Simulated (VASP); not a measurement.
# Settings for NiO: energy and pressure at two fixed cells

NiO, R3m (no. 160), 2 atoms in the cell. RVV10; PAW potentials Ni, O (PBE set). VASP 6.6.1.

Wanted: energy difference within 1 meV/atom; pressure within 0.1 GPa; forces within 0.005 eV/Å; gap on the mesh within 0.01 eV; moment within 0.02 μB/atom.

Second cell: the displaced cell, volume scaled by 1.03.

The series start from ENCUT (eV): 520; k mesh: 8 x 8 x 8; PREC and ADDGRID: Accurate; LASPH: yes; EDIFF (eV): 1e-7; ALGO and mixing: Normal; LREAL: no; GGA_COMPAT: no. Each series keeps the choices made before it, and each single choice may use up half of a tolerance. Times cover all steps of a run.

## ENCUT (eV)

| ENCUT (eV) | Energy difference (meV/atom) | Pressure (GPa) | Forces, largest deviation (eV/Å) | Gap on the mesh (eV) | Moment (μB/atom) | Time (s) |
|---|---|---|---|---|---|---|
| 300 | no result | no result | no result | no result | no result | 135 |
| 350 | -13.8 | -6.95 | 0.0060 | 0.000 | 0.914 | 35 |
| 400 | -13.3 | 4.79 | 0.0011 | 0.000 | 0.914 | 54 |
| 450 | -13.7 | 9.66 | 0.0002 | 0.000 | 0.914 | 66 |
| 520 | -13.7 | 11.07 | 0.0004 | 0.000 | 0.914 | 95 |
| 600 | -13.6 | 10.71 | 0.0010 | 0.000 | 0.914 | 90 |
| 700 | -13.6 | 10.68 | 0.0006 | 0.000 | 0.914 | 157 |
| 800 | -13.5 | 10.94 | 0.0002 | 0.000 | 0.914 | 150 |
| 900 | -13.6 | 11.06 | 0.0000 | 0.000 | 0.914 | 232 |
| 1000 | -13.6 | 11.11 | 0.0000 | 0.000 | 0.914 | 176 |
| 1200 (reference) | -13.5 | 11.12 | 0.0000 | 0.000 | 0.914 | 218 |

Chosen: 1000, the loosest value from which every tighter one stays within half of the tolerance.

## k mesh

| k mesh | Energy difference (meV/atom) | Pressure (GPa) | Forces, largest deviation (eV/Å) | Gap on the mesh (eV) | Moment (μB/atom) | Time (s) |
|---|---|---|---|---|---|---|
| 4 x 4 x 4 | -5.6 | 6.48 | 0.0368 | 0.000 | 0.688 | 81 |
| 6 x 6 x 6 | -11.2 | 9.95 | 0.0046 | 0.000 | 0.866 | 102 |
| 8 x 8 x 8 | -13.6 | 11.11 | 0.0314 | 0.000 | 0.914 | 176 |
| 10 x 10 x 10 | -12.4 | 10.25 | 0.0099 | 0.000 | 0.872 | 135 |
| 12 x 12 x 12 (reference) | -12.2 | 9.56 | 0.0000 | 0.000 | 0.842 | 199 |

Chosen: 12 x 12 x 12; the next looser run is off by more than half of the tolerance, so convergence isn't shown beyond this value.

## PREC and ADDGRID

| PREC and ADDGRID | Energy difference (meV/atom) | Pressure (GPa) | Forces, largest deviation (eV/Å) | Gap on the mesh (eV) | Moment (μB/atom) | Time (s) |
|---|---|---|---|---|---|---|
| Low | -12.3 | 9.60 | 0.0014 | 0.000 | 0.842 | 51 |
| Normal | -12.2 | 9.56 | 0.0000 | 0.000 | 0.842 | 89 |
| Accurate | -12.2 | 9.56 | 0.0000 | 0.000 | 0.842 | 199 |
| Accurate, ADDGRID (reference) | -12.2 | 9.56 | 0.0000 | 0.000 | 0.842 | 224 |

Chosen: Low.

## LASPH

| LASPH | Energy difference (meV/atom) | Pressure (GPa) | Forces, largest deviation (eV/Å) | Gap on the mesh (eV) | Moment (μB/atom) | Time (s) |
|---|---|---|---|---|---|---|
| no | -15.9 | 4.27 | 0.0367 | 0.000 | 0.415 | 52 |
| yes (reference) | -12.3 | 9.60 | 0.0000 | 0.000 | 0.842 | 51 |

Chosen: yes; the one before it in the list is off by more than half of the tolerance.

## EDIFF (eV)

| EDIFF (eV) | Energy difference (meV/atom) | Pressure (GPa) | Forces, largest deviation (eV/Å) | Gap on the mesh (eV) | Moment (μB/atom) | Time (s) |
|---|---|---|---|---|---|---|
| 0.0001 | -12.2 | 12.00 | 0.0018 | 0.000 | 0.839 | 33 |
| 1e-5 | -12.3 | 9.56 | 0.0000 | 0.000 | 0.842 | 40 |
| 1e-6 | -12.3 | 9.57 | 0.0001 | 0.000 | 0.842 | 44 |
| 1e-7 | -12.3 | 9.60 | 0.0000 | 0.000 | 0.842 | 51 |
| 1e-8 (reference) | -12.3 | 9.60 | 0.0000 | 0.000 | 0.842 | 58 |

Chosen: 1e-5.

## ALGO and mixing

| ALGO and mixing | Energy difference (meV/atom) | Pressure (GPa) | Forces, largest deviation (eV/Å) | Gap on the mesh (eV) | Moment (μB/atom) | Time (s) |
|---|---|---|---|---|---|---|
| Normal | -12.3 | 9.56 | 0.0000 | 0.000 | 0.842 | 40 |
| Fast | -12.3 | 8.89 | 0.0012 | 0.000 | 0.832 | 41 |
| All | -12.3 | 9.30 | 0.0001 | 0.000 | 0.841 | 71 |
| Damped, TIME 0.4 | -12.3 | 9.55 | 0.0005 | 0.000 | 0.839 | 83 |

Chosen: Normal; no other choice that stays within half of the tolerance saves 30 % of the time.

These runs stop at the threshold chosen above (1e-5). Converged results don't depend on this setting, so the differences show how far that threshold leaves a run from self-consistency.

## LREAL

| LREAL | Energy difference (meV/atom) | Pressure (GPa) | Forces, largest deviation (eV/Å) | Gap on the mesh (eV) | Moment (μB/atom) | Time (s) |
|---|---|---|---|---|---|---|
| no | -12.3 | 9.56 | 0.0000 | 0.000 | 0.842 | 40 |
| Auto | -12.3 | 6.90 | 0.0102 | 0.000 | 0.844 | 52 |

Chosen: no.

## GGA_COMPAT

| GGA_COMPAT | Energy difference (meV/atom) | Pressure (GPa) | Forces, largest deviation (eV/Å) | Gap on the mesh (eV) | Moment (μB/atom) | Time (s) |
|---|---|---|---|---|---|---|
| no | -12.3 | 9.56 | 0.0000 | 0.000 | 0.842 | 40 |
| yes | -12.3 | 9.57 | 0.0001 | 0.000 | 0.842 | 42 |

Chosen: no.

## All choices together

| Input | Energy difference (meV/atom) | Pressure (GPa) | Forces, largest deviation (eV/Å) | Gap on the mesh (eV) | Moment (μB/atom) | Time (s) |
|---|---|---|---|---|---|---|
| program defaults, coarse mesh (naive) | -3.9 | -0.18 | 0.0017 | 0.000 | 0.573 | 8.0 |
| chosen settings | -12.3 | 9.56 | 0.0013 | 0.000 | 0.842 | 40 |
| reference settings throughout | -12.2 | 9.57 | 0.0000 | 0.000 | 0.842 | 336 |

The chosen settings stay within the tolerance of the reference run, but the reference itself isn't shown to be converged in: k mesh.

Values of the reference run: Forces: 0.1195, 0.1195, 0.1195, -0.1195, -0.1195, -0.1195 eV/Å.

## The input

INCAR:
```
SYSTEM = NiO
PREC = Low
ENCUT = 1000
EDIFF = 1E-5
ISMEAR = 0
SIGMA = 0.02
LREAL = .FALSE.
LASPH = .TRUE.
GGA_COMPAT = .FALSE.
ALGO = Normal
NELM = 150
ISIF = 2
LWAVE = .FALSE.
LCHARG = .FALSE.
ISPIN = 2
MAGMOM = 1 0
LORBIT = 11
LMAXMIX = 4
GGA = ML
LUSE_VDW = .TRUE.
IVDW_NL = 2
BPARAM = 6.3
CPARAM = 0.0093
NBANDS = 19
KPAR = 4
```

KPOINTS:
```
Automatic mesh
0
Gamma
  12 12 12
  0 0 0
```

POSCAR.step1:
```
NiO
1.0
    0.0000000000      2.1065554761      2.1065554761
    2.1065554761      0.0000000000      2.1065554761
    2.1065554761      2.1065554761      0.0000000000
Ni O
1 1
Direct
    0.0000000000      0.0000000000      0.0000000000
    0.5069196700      0.5069196700      0.5069196700
```

POSCAR.step2:
```
NiO
1.0
    0.0000000000      2.0859016414      2.0859016414
    2.0859016414      0.0000000000      2.0859016414
    2.0859016414      2.0859016414      0.0000000000
Ni O
1 1
Direct
    0.0000000000      0.0000000000      0.0000000000
    0.5069196700      0.5069196700      0.5069196700
```

Commands (each step's output is kept before the next begins):
```
cat potpaw_PBE.64/Ni/POTCAR potpaw_PBE.64/O/POTCAR > POTCAR
cp POSCAR.step1 POSCAR
mpirun -np 4 vasp_std > vasp.out
rm WAVECAR CHG
cp POSCAR.step2 POSCAR
mpirun -np 4 vasp_std > vasp.out
```

Limits: Only a ferromagnetic start was run; another order may lie lower and have another gap; one atom is displaced by 0.05 Å on purpose; pressure, forces and gap belong to that cell (POSCAR.step2), and the energy difference is that of POSCAR.step1 less this one.

The chosen input took VASP 6.6.1 40 s on 4 cores (Intel Xeon 6975P-C (Granite Rapids)), a shared host.

## An input that fails: cutoff far too low

It runs to its end, but against the unchanged starting input it is off by 124.2 meV/atom in the energy difference, 739.38 GPa in the pressure, 0.2513 eV/Å in the forces, 0.000 eV in the gap on the mesh, 0.742 μB/atom in the moment.

Changes against the starting input:
```
(all steps)
- ENCUT = 520
+ ENCUT = 150
```
